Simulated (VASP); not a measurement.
Crystal: Ni.

```xyz
1
Lattice="0.0000 1.7756 1.7756 1.7756 0.0000 1.7756 1.7756 1.7756 0.0000" Properties=species:S:1:pos:R:3 pbc="T T T"
Ni    0.0000    0.0000    0.0000
```

```yaml
Program: VASP 6.6.1
Task: relaxation of cell and atoms
Functional: PBEsol
Potentials_or_basis: VASP PAW PBE potentials, release 64 (Ni)
Cutoff: 600 eV
k_mesh: 20 × 20 × 20
Occupations: gaussian, width 0.1 eV
Spin: no spin polarisation
```

At the start: pressure -15.5 GPa; volume 11.20 Å³/atom.

Question: Where does the relaxation end?

Answer: Over 6 steps the energy falls by 46.0 meV/atom and the volume is 10.32 Å³/atom (-7.8 %); space group Fm-3m (No. 225, to 0.05 Å).

The path:
| step | energy change (eV) | largest force (eV/Å) | pressure (GPa) | volume (Å³) |
| --- | --- | --- | --- | --- |
| 1 | 0.0000 | 0.0000 | -15.46 | 11.20 |
| 2 | 0.0043 | 0.0000 | 22.21 | 9.54 |
| 3 | -0.0460 | 0.0000 | -0.26 | 10.33 |
| 4 | -0.0460 | 0.0000 | 0.13 | 10.31 |
| 5 | -0.0460 | 0.0000 | -0.12 | 10.32 |
| 6 | -0.0460 | 0.0000 | 0.02 | 10.32 |

Final structure:
```
Ni
1.0
     0.00000    1.72796    1.72796
     1.72796    0.00000    1.72796
     1.72796    1.72796    0.00000
Ni
1
Direct
  0.00000 0.00000 0.00000
```

Caveat: the PAW data sets were made with another functional, which shifts forces and pressure a little; the run has no spin polarisation.

Time and hardware: the PBEsol cell relaxation behind this took 60 s of wall time on one MPI rank of AMD EPYC 9R14 (Zen 4). Command: `mpirun -np 1 vasp_std > vasp.out`. The host was shared with other jobs, which can slow a run.
